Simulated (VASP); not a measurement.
# RbLuO2 (R-3m) in VASP: single point with r2SCAN

Aim: the single point of RbLuO2 with r2SCAN.

Everything below comes from runs of VASP 6.6.1. Logs are shortened: lines on timing, memory, paths and dates and some standing lists are left out, and cuts for length are marked.

## Step 1: The crystal as given

Symmetry: R-3m, No. 166, trigonal system. Conventional cell: a = 3.400 Å, b = 3.400 Å, c = 19.150 Å, α = 90.00°, β = 90.00°, γ = 120.00°. Rb (site symmetry -3m) is surrounded by 6 O at 2.88 Å. Lu (site symmetry -3m) is surrounded by 6 O at 2.24 Å. O (site symmetry 3m) is surrounded by 3 Lu at 2.24 Å.

## Step 2: Single point, r2SCAN

Input file POSCAR:

```
RbLuO2
1.0
    1.7000000000      0.9814950000      6.3833330000
   -1.7000000000      0.9814950000      6.3833330000
    0.0000000000     -1.9629910000      6.3833330000
Rb Lu O
1 1 2
Direct
    0.0000000000      0.0000000000      0.0000000000
    0.5000000000      0.5000000000      0.5000000000
    0.2230000000      0.2230000000      0.2230000000
    0.7770000000      0.7770000000      0.7770000000
```

Input file INCAR.step1:

```
SYSTEM = RbLuO2
  PREC = Accurate
  ENCUT = 520
  ISMEAR = 0
  SIGMA = 0.01
  LREAL = .FALSE.
  LASPH = .TRUE.
  NELM = 100
  NBANDS = 31
  GGA = PE
  ALGO = Normal
  EDIFF = 1E-4
  LWAVE = .TRUE.
  LCHARG = .FALSE.
```

Input file INCAR.step2:

```
SYSTEM = RbLuO2
  PREC = Accurate
  ENCUT = 520
  EDIFF = 1E-6
  ISMEAR = 0
  SIGMA = 0.01
  LREAL = .FALSE.
  LASPH = .TRUE.
  NELM = 100
  ALGO = Normal
  ISIF = 2
  LWAVE = .FALSE.
  LCHARG = .FALSE.
  METAGGA = R2SCAN
  LMIXTAU = .TRUE.
  NBANDS = 31
  ISTART = 1
```

Input file KPOINTS:

```
regular mesh
0
G
  6 6 6
  0 0 0
```

Potentials or basis: VASP PAW PBE potentials, release 64 (Rb_sv, Lu, O).

The run is started by

```
$ cat potpaw_PBE.64/Rb_sv/POTCAR potpaw_PBE.64/Lu/POTCAR potpaw_PBE.64/O/POTCAR > POTCAR
$ cp INCAR.step1 INCAR
$ mpirun -np 1 vasp_std > vasp.out
$ cp INCAR.step2 INCAR
$ mpirun -np 1 vasp_std > vasp.out
```

OUTCAR:

```text
SYSTEM = RbLuO2
   PREC = Accurate
   ENCUT = 520
   EDIFF = 1E-6
   ISMEAR = 0
   LREAL = .FALSE.
   LASPH = .TRUE.
   NELM = 100
   ISIF = 2
   METAGGA = R2SCAN
   ISTART = 1

 ion  position               nearest neighbor table
   1  0.000  0.000  0.000-   4 2.88   3 2.88   4 2.88   4 2.88   3 2.88   3 2.88   2 3.75   2 3.75
                             2 3.75   2 3.75   2 3.75   2 3.75
   2  0.500  0.500  0.500-   3 2.24   4 2.24   3 2.24   3 2.24   4 2.24   4 2.24   1 3.75   1 3.75
                             1 3.75   1 3.75   1 3.75   1 3.75
   3  0.223  0.223  0.223-   2 2.24   2 2.24   2 2.24   1 2.88   1 2.88   1 2.88
   4  0.777  0.777  0.777-   2 2.24   2 2.24   2 2.24   1 2.88   1 2.88   1 2.88

  LATTYP: Found a trigonal (rhomboedric) cell.
 ALAT       =     6.6783435539
 COS(alpha) =     0.8704043796

  Lattice vectors:

 A1 = (   1.7000000000,   0.9814950000,   6.3833330000)
 A2 = (  -1.7000000000,   0.9814950000,   6.3833330000)
 A3 = (   0.0000000000,  -1.9629910000,   6.3833330000)

Analysis of symmetry for initial positions (statically):
=====================================================================
 Subroutine PRICEL returns:
 Original cell was already a primitive cell.

 Routine SETGRP: Setting up the symmetry group for a
 trigonal (rhombohedral) supercell.

 Subroutine GETGRP returns: Found 12 space group operations
 (whereof 12 operations were pure point group operations)
 out of a pool of 12 trial point group operations.

The static configuration has the point symmetry D_3d.

Analysis of symmetry for dynamics (positions and initial velocities):
=====================================================================
 Subroutine PRICEL returns:
 Original cell was already a primitive cell.

 Routine SETGRP: Setting up the symmetry group for a
 trigonal (rhombohedral) supercell.

 Subroutine GETGRP returns: Found 12 space group operations
 (whereof 12 operations were pure point group operations)
 out of a pool of 12 trial point group operations.

The dynamic configuration has the point symmetry D_3d.

 Subroutine INISYM returns: Found 12 space group operations
 (whereof 12 operations are pure point group operations),
 and found     1 'primitive' translations

----------------------------------------------------------------------------------------

                                     Primitive cell

  volume of cell :      63.9052

  direct lattice vectors                    reciprocal lattice vectors
     1.700000000  0.981495000  6.383333000     0.294117647  0.169808924  0.052219333
    -1.700000000  0.981495000  6.383333000    -0.294117647  0.169808924  0.052219333
     0.000000000 -1.962991000  6.383333000     0.000000000 -0.339617848  0.052219306

  length of vectors
     6.678343554  6.678343554  6.678343646     0.343608963  0.343608963  0.343608991

  position of ions in fractional coordinates (direct lattice)
     0.000000000  0.000000000  0.000000000
     0.500000000  0.500000000  0.500000000
     0.223000000  0.223000000  0.223000000
     0.777000000  0.777000000  0.777000000

  ion indices of the primitive-cell ions
   primitive index   ion index
                 1           1
                 2           2
                 3           3
                 4           4

----------------------------------------------------------------------------------------

 KPOINTS: regular mesh

Automatic generation of k-mesh.
 Grid dimensions read from file:
 generate k-points for:    6    6    6

 Generating k-lattice:

  Cartesian coordinates                     Fractional coordinates (reciprocal lattice)
     0.049019608  0.028301487  0.008703222     0.166666667  0.000000000 -0.000000000
    -0.049019608  0.028301487  0.008703222     0.000000000  0.166666667 -0.000000000
     0.000000000 -0.056602975  0.008703218    -0.000000000 -0.000000000  0.166666667

  Length of vectors
     0.057268161  0.057268161  0.057268165

  Shift w.r.t. Gamma in fractional coordinates (k-lattice)
     0.000000000  0.000000000  0.000000000

 Subroutine IBZKPT returns following result:
 ===========================================

 Found     32 irreducible k-points:

 Following reciprocal coordinates:
            Coordinates               Weight
  0.000000  0.000000  0.000000      1.000000
  0.166667  0.000000  0.000000      6.000000
  0.333333  0.000000  0.000000      6.000000
  0.500000  0.000000  0.000000      3.000000
  0.166667  0.166667  0.000000      6.000000
  0.333333  0.166667  0.000000     12.000000
[... 16 lines left out ...]
  0.500000  0.500000  0.166667      6.000000
 -0.333333  0.500000  0.166667     12.000000
 [... further k-points ...]
   k-points           NKPTS =     32   k-points in BZ     NKDIM =     32   number of bands    NBANDS=     31
   number of dos      NEDOS =    301   number of ions     NIONS =      4
   total plane-waves  NPLWV = 125000
   dimension x,y,z NGX =    50 NGY =   50 NGZ =   50
   dimension x,y,z NGXF=   100 NGYF=  100 NGZF=  100
   ions per type =               1   1   2
   NGX,Y,Z   is equivalent  to a cutoff of  12.45, 12.45, 12.45 a.u.
   NGXF,Y,Z  is equivalent  to a cutoff of  24.89, 24.89, 24.89 a.u.
 SYSTEM =  RbLuO2
   PREC   = accura    normal or accurate (medium, high low for compatibility)
   ISTART =      1    job   : 0-new  1-cont  2-samecut
   ICHARG =      0    charge: 1-file 2-atom 10-const
   ISPIN  =      1    spin polarized calculation?
   LNONCOLLINEAR =      F non collinear calculations
   LSORBIT =      F    spin-orbit coupling
   LASPH  =      T    aspherical Exc in radial PAW
   ENCUT  =  520.0 eV  38.22 Ry    6.18 a.u.  12.42 12.42 12.42*2*pi/ulx,y,z
   NELM   =    100;   NELMIN=  2; NELMDL=  0     # of ELM steps
   EDIFF  = 0.1E-05   stopping-criterion for ELM
   LREAL  =      F    real-space projection
   EDIFFG = 0.1E-04   stopping-criterion for IOM
   NSW    =      0    number of steps for IOM
   IBRION =     -1    ionic relax: 0-MD 1-quasi-New 2-CG
   NFREE  =      0    steps in history (QN), initial steepest desc. (CG)
   ISIF   =      2    stress and relaxation
   ISYM   =      2    0-nonsym 1-usesym 2-fastsym
   POTIM  = 0.5000    time-step for ionic-motion
   TEBEG  =    0.0;   TEEND  =   0.0 temperature during run
   PSTRESS=    0.0 pullay stress
   NELECT =      46.0000    total number of electrons
   NUPDOWN=      -1.0000    fix difference up-down
   EMIN   =  10.00;   EMAX   =-10.00  energy-range for DOS
   EFERMI =   0.00;   METHOD = LEGACY
   ISMEAR =     0;   SIGMA  =   0.01  broadening in eV -4-tet -1-fermi 0-gaus
   EFERMI_NEDOS =   21; number of points for ismear=-14 and -15
   IALGO  =     38    algorithm
   IMIX   =      4    mixing-type and parameters
     AMIX     =   0.40;   BMIX     =  1.00
     AMIX_MAG =   1.60;   BMIX_MAG =  1.00
  volume/ion in A,a.u.               =      15.98       107.81
  Fermi-wavevector in a.u.,A,eV,Ry     =   1.467176  2.772560 29.287964  2.152605
  Thomas-Fermi vector in A             =   2.582825
   LORBIT       =      0    0 simple, 1 ext, 2 COOP (PROOUT), +10 PAW based schemes
   METAGGA = R2SCAN    functional components
   LHFCALC =     F    Hartree Fock is set to
   AEXX    =    0.0000 exact exchange contribution
   IVDW    =     0    specifies the selected vdW correction
   LEPSILON=     F    determine dielectric tensor
   LRPA    =     F    only Hartree local field effects (RPA)
 non-spin polarized calculation
 Gauss-broadening in eV      SIGMA  =   0.01
  energy-cutoff  :      520.00
  volume of cell :       63.91
 maximum number of plane-waves:      1737
 NGX is ok and might be reduce to    50
   NGX = 25   NGY = 25   NGZ = 25

 number of electron      46.0000011 magnetization

 Free energy of the ion-electron system (eV)
  ---------------------------------------------------
  ext. energy  EPLUGINS =         0.00000000
  ---------------------------------------------------
  free energy    TOTEN  =       -75.71502530 eV

  energy without entropy =      -75.71502530  energy(sigma->0) =      -75.71502530

 E-fermi :   1.3942     XC(G=0): -11.3007

 val. band max:        1.3449012613   @ k =   0.0000   0.0000   0.0000
 cond. band min:       5.0148929583   @ k =   0.5000   0.5000   0.0000
 fundamental gap:      3.6699916970
 Fermi energy:         1.3941520758

 k-point     1 :       0.0000    0.0000    0.0000
  band No.  band energies     occupation
      1     -53.3038      2.00000
      2     -25.8521      2.00000
      3     -23.7953      2.00000
      4     -23.1448      2.00000
      5     -23.1448      2.00000
      6     -16.0816      2.00000
[... 23 lines left out ...]
     30      10.1670      0.00000
     31      10.4500      0.00000

 k-point     2 :       0.1667    0.0000    0.0000
  band No.  band energies     occupation
      1     -53.2961      2.00000
      2     -25.7730      2.00000
      3     -23.7372      2.00000
      4     -23.3688      2.00000
      5     -23.1787      2.00000
      6     -15.7914      2.00000
[... 23 lines left out ...]
     30      10.8909      0.00000
     31      10.9816      0.00000

 k-point     3 :       0.3333    0.0000    0.0000
  band No.  band energies     occupation
      1     -53.2807      2.00000
      2     -25.6084      2.00000
      3     -23.7938      2.00000
      4     -23.5939      2.00000
      5     -23.2457      2.00000
      6     -15.6091      2.00000
[... 23 lines left out ...]
     30      11.0198      0.00000
     31      12.1646      0.00000

 k-point     4 :       0.5000    0.0000    0.0000
  band No.  band energies     occupation
      1     -53.2729      2.00000
      2     -25.5225      2.00000
      3     -23.9728      2.00000
      4     -23.5353      2.00000
      5     -23.2789      2.00000
      6     -15.7538      2.00000
[... 23 lines left out ...]
     30      11.8402      0.00000
     31      12.3612      0.00000

 k-point     5 :       0.1667    0.1667    0.0000
  band No.  band energies     occupation
      1     -53.2961      2.00000
      2     -25.7734      2.00000
      3     -23.7360      2.00000
      4     -23.3692      2.00000
      5     -23.1787      2.00000
      6     -15.8082      2.00000
[... 23 lines left out ...]
     30      10.9036      0.00000
     31      11.0540      0.00000
[... 542 lines left out ...]
     30      11.5754      0.00000
     31      11.8276      0.00000

 k-point    22 :      -0.1667    0.3333    0.1667
  band No.  band energies     occupation
      1     -53.2729      2.00000
      2     -25.5218      2.00000
      3     -23.8617      2.00000
      4     -23.5495      2.00000
      5     -23.3997      2.00000
      6     -15.5212      2.00000
[... 23 lines left out ...]
     30      11.0999      0.00000
     31      12.5823      0.00000

 k-point    23 :       0.5000    0.5000    0.1667
  band No.  band energies     occupation
      1     -53.2807      2.00000
      2     -25.6084      2.00000
      3     -23.7951      2.00000
      4     -23.5929      2.00000
      5     -23.2458      2.00000
      6     -15.5931      2.00000
[... 23 lines left out ...]
     30      11.7117      0.00000
     31      12.1382      0.00000

 k-point    24 :      -0.3333    0.5000    0.1667
  band No.  band energies     occupation
      1     -53.2729      2.00000
      2     -25.5213      2.00000
      3     -23.8636      2.00000
      4     -23.5489      2.00000
      5     -23.3995      2.00000
      6     -15.5109      2.00000
[... 23 lines left out ...]
     30      11.7070      0.00000
     31      12.1823      0.00000

 [... further k-points ...]

------------------------ aborting loop because EDIFF is reached ----------------------------------------

  FORCE on cell =-STRESS in cart. coord.  units (eV):
  Direction    XX          YY          ZZ          XY          YZ          ZX
  --------------------------------------------------------------------------------------
  -------------------------------------------------------------------------------------
  Total        1.2778255      1.2778252      1.9807632      0.0000000     -0.0000001      0.0000000
  in kB       32.0365850     32.0365769     49.6600598      0.0000000     -0.0000026      0.0000000
  external PRESSURE =      37.9110739 kB  Pullay stress =       0.0000000 kB

 VOLUME and BASIS-vectors are now :
 -----------------------------------------------------------------------------
  energy-cutoff  :      520.00
  volume of cell :       63.91
      direct lattice vectors                 reciprocal lattice vectors
     1.700000000  0.981495000  6.383333000     0.294117647  0.169808924  0.052219333
    -1.700000000  0.981495000  6.383333000    -0.294117647  0.169808924  0.052219333
     0.000000000 -1.962991000  6.383333000     0.000000000 -0.339617848  0.052219306

 POSITION                                       TOTAL-FORCE (eV/Angst)
 -----------------------------------------------------------------------------------
      0.00000      0.00000      0.00000         0.000000      0.000000      0.000000
      0.00000     -0.00000      9.57500         0.000000      0.000000      0.000000
      0.00000     -0.00000      4.27045         0.000000     -0.000000      0.678120
      0.00000     -0.00000     14.87955         0.000000      0.000000     -0.678120
 -----------------------------------------------------------------------------------
    total drift:                                0.000000      0.000000      0.000000

  FREE ENERGIE OF THE ION-ELECTRON SYSTEM (eV)
  ---------------------------------------------------
  free  energy   TOTEN  =       -75.7150252991 eV

  energy  without entropy=      -75.7150252991  energy(sigma->0) =      -75.71502530
```

Run time: 9.8 min. Hardware: 1 thread of Intel Xeon Platinum 8488C (Sapphire Rapids), shared host; peak memory 0.41 GiB.

Results:

```yaml
Free_energy: -75.7150 eV
Pressure: 3.8 GPa
Largest_force: 0.678 eV/Å
Band_gap_on_the_k_mesh: 3.67 eV, indirect (least direct gap 3.96 eV)
```

Forces in eV/Å, atoms in the order of the input:
```
Rb   0.000  0.000  0.000
Lu   0.000  0.000  0.000
O    0.000  0.000  0.678
O    0.000  0.000 -0.678
```

Stress tensor (GPa, compression positive):
```
3.20 0.00 0.00
0.00 3.20 0.00
0.00 0.00 4.97
```

Caveat: the PAW data sets were made with another functional, which shifts forces and pressure a little; spin-orbit coupling is left out, which moves the levels of the heavy elements. A k mesh can miss the band edges.
